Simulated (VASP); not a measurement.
# CsCa7F16 (a cell with a defect) in VASP: further runs

The runs below take CsCa7F16 (a cell with a defect) through single point, with PBE.

Program: VASP 6.6.1. These are calculated values, not measurements. Logs are shortened: lines on timing, memory, paths and dates and some standing lists are left out, and cuts for length are marked.

## Step 1: The structure

The cell holds a defect, 24 atoms: a = 7.801 Å, b = 7.801 Å, c = 7.801 Å, α = 60.00°, β = 60.00°, γ = 60.00°.

## Step 2: Single point, PBE

Input file INCAR:

```
  PREC = Accurate
  ENCUT = 520
  EDIFF = 1E-6
  ISMEAR = -1
  SIGMA = 0.01
  LREAL = Auto
  LASPH = T
  NELM = 100
  ALGO = Fast
  ISIF = 2
  LWAVE = F
  LCHARG = T
  GGA = PE
  LELF = T
  LVHAR = T
  NBANDS = 114
  NELECT = 192.0
```

Input file KPOINTS:

```
regular mesh
0
Gamma
  3 3 3
```

Input file POSCAR:

```
CsCa7F16
1.0
    0.0000000000      5.5160519364      5.5160519364
    5.5160519364      0.0000000000      5.5160519364
    5.5160519364      5.5160519364      0.0000000000
Cs Ca F
1 7 16
Direct
    0.0000000000      0.0000000000      0.0000000000
    0.0000000000      0.0000000000      0.5000000000
    0.0000000000      0.5000000000      0.0000000000
    0.0000000000      0.5000000000      0.5000000000
    0.5000000000      0.0000000000      0.0000000000
    0.5000000000      0.0000000000      0.5000000000
    0.5000000000      0.5000000000      0.0000000000
    0.5000000000      0.5000000000      0.5000000000
    0.3788600232      0.3788600232      0.3788600232
    0.3788600232      0.3788600232      0.8634199305
    0.3788600232      0.8634199305      0.3788600232
    0.4232617073      0.8589127642      0.8589127642
    0.8634199305      0.3788600232      0.3788600232
    0.8589127642      0.4232617073      0.8589127642
    0.8589127642      0.8589127642      0.4232617073
    0.8589127642      0.8589127642      0.8589127642
    0.1410872358      0.1410872358      0.1410872358
    0.1410872358      0.1410872358      0.5767382927
    0.1410872358      0.5767382927      0.1410872358
    0.1365800695      0.6211399768      0.6211399768
    0.5767382927      0.1410872358      0.1410872358
    0.6211399768      0.1365800695      0.6211399768
    0.6211399768      0.6211399768      0.1365800695
    0.6211399768      0.6211399768      0.6211399768
```

Potentials or basis: VASP PAW PBE potentials, release 64 (Cs_sv, Ca_sv, F).

The run is started by

```console
$ cat potpaw_PBE.64/Cs_sv/POTCAR potpaw_PBE.64/Ca_sv/POTCAR potpaw_PBE.64/F/POTCAR > POTCAR
$ mpirun -np 1 vasp_std > vasp.out
```

OUTCAR:

```text
PREC = Accurate
   ENCUT = 520
   EDIFF = 1E-6
   ISMEAR = -1
   LREAL = Auto
   LASPH = T
   NELM = 100
   ISIF = 2
   GGA = PE
   NELECT = 192.0

 ion  position               nearest neighbor table
   1  0.000  0.000  0.000-
   2  0.000  0.000  0.500-  16 2.30  17 2.30  15 2.30  18 2.30  11 2.41  13 2.41  20 2.41  22 2.41

   3  0.000  0.500  0.000-  16 2.30  17 2.30  14 2.30  19 2.30  10 2.41  13 2.41  20 2.41  23 2.41

   4  0.000  0.500  0.500-  14 2.30  15 2.30  18 2.30  19 2.30  13 2.41  20 2.41   9 2.41  24 2.41

   5  0.500  0.000  0.000-  16 2.30  17 2.30  12 2.30  21 2.30  10 2.41  11 2.41  22 2.41  23 2.41

   6  0.500  0.000  0.500-  12 2.30  15 2.30  18 2.30  21 2.30  11 2.41  22 2.41   9 2.41  24 2.41

   7  0.500  0.500  0.000-  12 2.30  14 2.30  19 2.30  21 2.30  10 2.41  23 2.41   9 2.41  24 2.41

   8  0.500  0.500  0.500-   9 2.31  24 2.31  11 2.31  13 2.31  20 2.31  22 2.31  23 2.31  10 2.31

   9  0.379  0.379  0.379-   8 2.31   6 2.41   7 2.41   4 2.41
  10  0.379  0.379  0.863-   8 2.31   7 2.41   3 2.41   5 2.41
  11  0.379  0.863  0.379-   8 2.31   6 2.41   2 2.41   5 2.41
  12  0.423  0.859  0.859-   6 2.30   7 2.30   5 2.30
  13  0.863  0.379  0.379-   8 2.31   4 2.41   2 2.41   3 2.41
  14  0.859  0.423  0.859-   4 2.30   7 2.30   3 2.30
  15  0.859  0.859  0.423-   4 2.30   6 2.30   2 2.30
  16  0.859  0.859  0.859-   2 2.30   3 2.30   5 2.30
  17  0.141  0.141  0.141-   2 2.30   3 2.30   5 2.30
  18  0.141  0.141  0.577-   4 2.30   6 2.30   2 2.30
  19  0.141  0.577  0.141-   4 2.30   7 2.30   3 2.30
  20  0.137  0.621  0.621-   8 2.31   4 2.41   2 2.41   3 2.41
  21  0.577  0.141  0.141-   6 2.30   7 2.30   5 2.30
  22  0.621  0.137  0.621-   8 2.31   6 2.41   2 2.41   5 2.41
  23  0.621  0.621  0.137-   8 2.31   7 2.41   3 2.41   5 2.41
  24  0.621  0.621  0.621-   8 2.31   6 2.41   7 2.41   4 2.41

  LATTYP: Found a face centered cubic cell.
 ALAT       =    11.0321038728

  Lattice vectors:

 A1 = (   0.0000000000,   5.5160519364,   5.5160519364)
 A2 = (   5.5160519364,   0.0000000000,   5.5160519364)
 A3 = (   5.5160519364,   5.5160519364,   0.0000000000)

Analysis of symmetry for initial positions (statically):
=====================================================================
 Subroutine PRICEL returns:
 Original cell was already a primitive cell.

 Routine SETGRP: Setting up the symmetry group for a
 face centered cubic supercell.

 Subroutine GETGRP returns: Found 48 space group operations
 (whereof 48 operations were pure point group operations)
 out of a pool of 48 trial point group operations.

The static configuration has the point symmetry O_h .

Analysis of symmetry for dynamics (positions and initial velocities):
=====================================================================
 Subroutine PRICEL returns:
 Original cell was already a primitive cell.

 Routine SETGRP: Setting up the symmetry group for a
 face centered cubic supercell.

 Subroutine GETGRP returns: Found 48 space group operations
 (whereof 48 operations were pure point group operations)
 out of a pool of 48 trial point group operations.

The dynamic configuration has the point symmetry O_h .

 Subroutine INISYM returns: Found 48 space group operations
 (whereof 48 operations are pure point group operations),
 and found     1 'primitive' translations

----------------------------------------------------------------------------------------

                                     Primitive cell

  volume of cell :     335.6719

  direct lattice vectors                    reciprocal lattice vectors
     0.000000000  5.516051936  5.516051936    -0.090644542  0.090644542  0.090644542
     5.516051936  0.000000000  5.516051936     0.090644542 -0.090644542  0.090644542
     5.516051936  5.516051936  0.000000000     0.090644542  0.090644542 -0.090644542

  length of vectors
     7.800875459  7.800875459  7.800875459     0.157000952  0.157000952  0.157000952

  position of ions in fractional coordinates (direct lattice)
     0.000000000  0.000000000  0.000000000
     0.000000000  0.000000000  0.500000000
     0.000000000  0.500000000  0.000000000
     0.000000000  0.500000000  0.500000000
     0.500000000  0.000000000  0.000000000
     0.500000000  0.000000000  0.500000000
[... 16 lines left out ...]
     0.621139977  0.621139977  0.136580069
     0.621139977  0.621139977  0.621139977

  ion indices of the primitive-cell ions
   primitive index   ion index
                 1           1
                 2           2
                 3           3
                 4           4
                 5           5
                 6           6
[... 16 lines left out ...]
                23          23
                24          24

----------------------------------------------------------------------------------------

 KPOINTS: regular mesh

Automatic generation of k-mesh.
 Grid dimensions read from file:
 generate k-points for:    3    3    3

 Generating k-lattice:

  Cartesian coordinates                     Fractional coordinates (reciprocal lattice)
    -0.030214847  0.030214847  0.030214847     0.333333333  0.000000000  0.000000000
     0.030214847 -0.030214847  0.030214847     0.000000000  0.333333333  0.000000000
     0.030214847  0.030214847 -0.030214847     0.000000000  0.000000000  0.333333333

  Length of vectors
     0.052333651  0.052333651  0.052333651

  Shift w.r.t. Gamma in fractional coordinates (k-lattice)
     0.000000000  0.000000000  0.000000000

 Subroutine IBZKPT returns following result:
 ===========================================

 Found      4 irreducible k-points:

 Following reciprocal coordinates:
            Coordinates               Weight
  0.000000  0.000000  0.000000      1.000000
  0.333333  0.000000  0.000000      8.000000
  0.333333  0.333333  0.000000      6.000000
 -0.333333  0.333333  0.000000     12.000000
   k-points           NKPTS =      4   k-points in BZ     NKDIM =      4   number of bands    NBANDS=    114
   number of dos      NEDOS =    301   number of ions     NIONS =     24
   total plane-waves  NPLWV = 216000
   dimension x,y,z NGX =    60 NGY =   60 NGZ =   60
   dimension x,y,z NGXF=   120 NGYF=  120 NGZF=  120
   ions per type =               1   7  16
   NGX,Y,Z   is equivalent  to a cutoff of  12.79, 12.79, 12.79 a.u.
   NGXF,Y,Z  is equivalent  to a cutoff of  25.57, 25.57, 25.57 a.u.
 SYSTEM =  unknown system
   PREC   = accura    normal or accurate (medium, high low for compatibility)
   ISTART =      0    job   : 0-new  1-cont  2-samecut
   ICHARG =      2    charge: 1-file 2-atom 10-const
   ISPIN  =      1    spin polarized calculation?
   LNONCOLLINEAR =      F non collinear calculations
   LSORBIT =      F    spin-orbit coupling
   LASPH  =      T    aspherical Exc in radial PAW
   ENCUT  =  520.0 eV  38.22 Ry    6.18 a.u.  14.50 14.50 14.50*2*pi/ulx,y,z
   NELM   =    100;   NELMIN=  2; NELMDL= -5     # of ELM steps
   EDIFF  = 0.1E-05   stopping-criterion for ELM
   LREAL  =      T    real-space projection
   EDIFFG = 0.1E-04   stopping-criterion for IOM
   NSW    =      0    number of steps for IOM
[... 5 lines left out ...]
   TEBEG  =    0.0;   TEEND  =   0.0 temperature during run
   PSTRESS=    0.0 pullay stress
   NELECT =     192.0000    total number of electrons
   NUPDOWN=      -1.0000    fix difference up-down
   EMIN   =  10.00;   EMAX   =-10.00  energy-range for DOS
   EFERMI =   0.00;   METHOD = LEGACY
   ISMEAR =    -1;   SIGMA  =   0.01  broadening in eV -4-tet -1-fermi 0-gaus
   EFERMI_NEDOS =   21; number of points for ismear=-14 and -15
   IALGO  =     68    algorithm
   IMIX   =      4    mixing-type and parameters
     AMIX     =   0.40;   BMIX     =  1.00
     AMIX_MAG =   1.60;   BMIX_MAG =  1.00
  volume/ion in A,a.u.               =      13.99        94.38
  Fermi-wavevector in a.u.,A,eV,Ry     =   1.358950  2.568044 25.126502  1.846746
  Thomas-Fermi vector in A             =   2.485740
   LORBIT       =      0    0 simple, 1 ext, 2 COOP (PROOUT), +10 PAW based schemes
   GGA     = PE    functional components
   LHFCALC =     F    Hartree Fock is set to
   AEXX    =    0.0000 exact exchange contribution
   IVDW    =     0    specifies the selected vdW correction
   LEPSILON=     F    determine dielectric tensor
   LRPA    =     F    only Hartree local field effects (RPA)
 non-spin polarized calculation
 RMM-DIIS sequential band-by-band and
  energy-cutoff  :      520.00
  volume of cell :      335.67
 maximum number of plane-waves:      9185
 NGX is ok and might be reduce to    60
   NGX = 29   NGY = 29   NGZ = 29

 number of electron     191.9999993 magnetization

 Free energy of the ion-electron system (eV)
  ---------------------------------------------------
  ext. energy  EPLUGINS =         0.00000000
  ---------------------------------------------------
  free energy    TOTEN  =      -130.08789319 eV

  energy without entropy =     -130.08789319  energy(sigma->0) =     -130.08789319

 E-fermi :  -0.4458     XC(G=0):  -9.6883

 val. band max:       -0.7635961344   @ k =  -0.3333   0.3333   0.0000
 cond. band min:       6.2144869695   @ k =   0.0000   0.0000   0.0000
 fundamental gap:      6.9780831039
 Fermi energy:        -0.4457663934

 k-point     1 :       0.0000    0.0000    0.0000
  band No.  band energies     occupation
      1     -37.1054      2.00000
      2     -37.0836      2.00000
      3     -37.0836      2.00000
      4     -37.0836      2.00000
      5     -37.0729      2.00000
      6     -37.0729      2.00000
[... 100 lines left out ...]
    107       8.1871      0.00000
    108       8.2198      0.00000

 k-point     2 :       0.3333    0.0000    0.0000
  band No.  band energies     occupation
      1     -37.0999      2.00000
      2     -37.0890      2.00000
      3     -37.0809      2.00000
      4     -37.0809      2.00000
      5     -37.0756      2.00000
      6     -37.0756      2.00000
[... 100 lines left out ...]
    107       8.2836      0.00000
    108       8.3435      0.00000

 k-point     3 :       0.3333    0.3333    0.0000
  band No.  band energies     occupation
      1     -37.0985      2.00000
      2     -37.0836      2.00000
      3     -37.0836      2.00000
      4     -37.0836      2.00000
      5     -37.0797      2.00000
      6     -37.0729      2.00000
[... 100 lines left out ...]
    107       8.2537      0.00000
    108       8.3205      0.00000

 k-point     4 :      -0.3333    0.3333    0.0000
  band No.  band energies     occupation
      1     -37.0927      2.00000
      2     -37.0917      2.00000
      3     -37.0837      2.00000
      4     -37.0809      2.00000
      5     -37.0772      2.00000
      6     -37.0755      2.00000
[... 100 lines left out ...]
    107       8.4368      0.00000
    108       8.4598      0.00000
 [bands above 108 left out]

------------------------ aborting loop because EDIFF is reached ----------------------------------------

  FORCE on cell =-STRESS in cart. coord.  units (eV):
  Direction    XX          YY          ZZ          XY          YZ          ZX
  --------------------------------------------------------------------------------------
  -------------------------------------------------------------------------------------
  Total       19.6576911     19.6576911     19.6576911     -0.0000000     -0.0000000      0.0000000
  in kB       93.8270483     93.8270483     93.8270483     -0.0000000     -0.0000000      0.0000000
  external PRESSURE =      93.8270483 kB  Pullay stress =       0.0000000 kB

 VOLUME and BASIS-vectors are now :
 -----------------------------------------------------------------------------
  energy-cutoff  :      520.00
  volume of cell :      335.67
      direct lattice vectors                 reciprocal lattice vectors
     0.000000000  5.516051936  5.516051936    -0.090644542  0.090644542  0.090644542
     5.516051936  0.000000000  5.516051936     0.090644542 -0.090644542  0.090644542
     5.516051936  5.516051936  0.000000000     0.090644542  0.090644542 -0.090644542

 POSITION                                       TOTAL-FORCE (eV/Angst)
 -----------------------------------------------------------------------------------
      0.00000      0.00000      0.00000         0.000000      0.000000      0.000000
      2.75803      2.75803      0.00000         0.000000      0.000000      0.000000
      2.75803      0.00000      2.75803         0.000000      0.000000      0.000000
      5.51605      2.75803      2.75803         0.000000      0.000000      0.000000
      0.00000      2.75803      2.75803         0.000000      0.000000      0.000000
      2.75803      5.51605      2.75803         0.000000      0.000000      0.000000
[... 16 lines left out ...]
      4.17962      4.17962      6.85248        -0.009209     -0.009209      0.009209
      6.85248      6.85248      6.85248         0.009209      0.009209      0.009209
 -----------------------------------------------------------------------------------
    total drift:                                0.000000      0.000000      0.000000

  FREE ENERGIE OF THE ION-ELECTRON SYSTEM (eV)
  ---------------------------------------------------
  free  energy   TOTEN  =      -130.0878931898 eV

  energy  without entropy=     -130.0878931898  energy(sigma->0) =     -130.08789319
```

Wall time 7.3 min (1 thread of Intel Xeon Platinum 8559C (Emerald Rapids), shared host); peak memory 0.52 GiB.

Results:

- Free energy: -130.0879 eV
- Largest force: 0.016 eV/Å
- Band gap on the k mesh: 6.98 eV, indirect (least direct gap 7.04 eV)

Forces in eV/Å, atoms in the order of the input:
```
Cs   0.000  0.000  0.000
Ca   0.000  0.000  0.000
Ca   0.000  0.000  0.000
Ca   0.000  0.000  0.000
Ca   0.000  0.000  0.000
Ca   0.000  0.000  0.000
Ca   0.000  0.000  0.000
Ca   0.000  0.000  0.000
F   -0.009 -0.009 -0.009
F    0.009  0.009 -0.009
F    0.009 -0.009  0.009
F    0.001 -0.001 -0.001
F   -0.009  0.009  0.009
F   -0.001  0.001 -0.001
F   -0.001 -0.001  0.001
F    0.001  0.001  0.001
F   -0.001 -0.001 -0.001
F    0.001  0.001 -0.001
F    0.001 -0.001  0.001
F    0.009 -0.009 -0.009
F   -0.001  0.001  0.001
F   -0.009  0.009 -0.009
F   -0.009 -0.009  0.009
F    0.009  0.009  0.009
```

Levels at points of the mesh, in eV from the valence-band top:
```csv
k point,band 94,band 95,band 96,band 97,band 98,band 99
"(0.00, 0.00, 0.00)",-0.06,-0.06,-0.06,6.98,7.46,7.46
```

Caveat: the cell carries a net charge on a neutralising background, which shifts energy and pressure; the cell is charged against a uniform background, so pressure and absolute levels hang on convention; spin-orbit coupling is left out, which moves the levels of the heavy elements. A hybrid or GW would open this gap; PBE tends to underestimate it.

## Step 3: Single point, PBE

Input file INCAR:

```
  ALGO = Fast
  EDIFF = 1E-6
  ENCUT = 520
  GGA = PE
  ISIF = 2
  ISMEAR = -1
  LASPH = True
  LCHARG = False
  LREAL = Auto
  LWAVE = False
  NBANDS = 114
  NELECT = 192.0
  NELM = 100
  PREC = Accurate
  SIGMA = 0.01
```

Input file KPOINTS:

```
k-points
0
Gamma
  3 3 3
```

Input file POSCAR:

```
Ca8TeF15
1.0
    0.0000000000      5.5160519364      5.5160519364
    5.5160519364      0.0000000000      5.5160519364
    5.5160519364      5.5160519364      0.0000000000
Ca Te F
8 1 15
Direct
   -0.0016979767     -0.0016979767     -0.0016979767
   -0.0016979767     -0.0016979767      0.5050939300
   -0.0016979767      0.5050939300     -0.0016979767
   -0.0366231147      0.5122077049      0.5122077049
    0.5050939300     -0.0016979767     -0.0016979767
    0.5122077049     -0.0366231147      0.5122077049
    0.5122077049      0.5122077049     -0.0366231147
    0.5122077049      0.5122077049      0.5122077049
    0.3750000000      0.3750000000      0.3750000000
    0.3795318169      0.3795318169      0.8704681831
    0.3795318169      0.8704681831      0.3795318169
    0.3795318169      0.8704681831      0.8704681831
    0.8704681831      0.3795318169      0.3795318169
    0.8704681831      0.3795318169      0.8704681831
    0.8704681831      0.8704681831      0.3795318169
    0.8750000000      0.8750000000      0.8750000000
    0.1250000000      0.1250000000      0.1250000000
    0.1037155367      0.1037155367      0.6462844633
    0.1037155367      0.6462844633      0.1037155367
    0.1037155367      0.6462844633      0.6462844633
    0.6462844633      0.1037155367      0.1037155367
    0.6462844633      0.1037155367      0.6462844633
    0.6462844633      0.6462844633      0.1037155367
    0.6250000000      0.6250000000      0.6250000000
```

Potentials or basis: VASP PAW PBE potentials, release 64 (Ca_sv, Te, F).

The run is started by

```console
$ cat potpaw_PBE.64/Ca_sv/POTCAR potpaw_PBE.64/Te/POTCAR potpaw_PBE.64/F/POTCAR > POTCAR
$ mpirun -np 1 vasp_std > vasp.out
```

It took 6.9 min on 1 thread of Intel Xeon Platinum 8488C (Sapphire Rapids), shared host; peak memory 0.53 GiB.

It converged, with:

| Property | Result |
| --- | --- |
| Free energy | -125.8918 eV |
| Largest force | 0.063 eV/Å |
| Band gap on the k mesh | 3.83 eV, direct |

Forces on the atoms (eV/Å):
```
Ca   0.029  0.029  0.029
Ca  -0.029 -0.029  0.029
Ca  -0.029  0.029 -0.029
Ca  -0.036  0.036  0.036
Ca   0.029 -0.029 -0.029
Ca   0.036 -0.036  0.036
Ca   0.036  0.036 -0.036
Ca  -0.036 -0.036 -0.036
Te   0.000  0.000  0.000
F    0.000  0.000 -0.024
F    0.000 -0.024  0.000
F    0.024  0.000  0.000
F   -0.024  0.000  0.000
F    0.000  0.024  0.000
F    0.000  0.000  0.024
F    0.000  0.000  0.000
F    0.000  0.000  0.000
F    0.000  0.000  0.033
F    0.000  0.033  0.000
F   -0.033  0.000  0.000
F    0.033  0.000  0.000
F    0.000 -0.033  0.000
F    0.000  0.000 -0.033
F    0.000  0.000  0.000
```

Levels at points of the mesh, in eV from the valence-band top:
| k point | band 92 | band 93 | band 94 | band 95 | band 96 | band 97 | band 98 | band 99 | band 100 | band 101 |
| --- | --- | --- | --- | --- | --- | --- | --- | --- | --- | --- |
| (0.00, 0.00, 0.00) | -3.25 | -3.25 | 0.00 | 0.00 | 0.00 | 3.83 | 4.44 | 4.44 | 4.44 | 5.08 |

Caveat: the cell carries a net charge on a neutralising background, which shifts energy and pressure; the cell is charged against a uniform background, so pressure and absolute levels hang on convention; spin-orbit coupling is left out, which moves the levels of the heavy elements.

(Continued in part 2 of 2.)
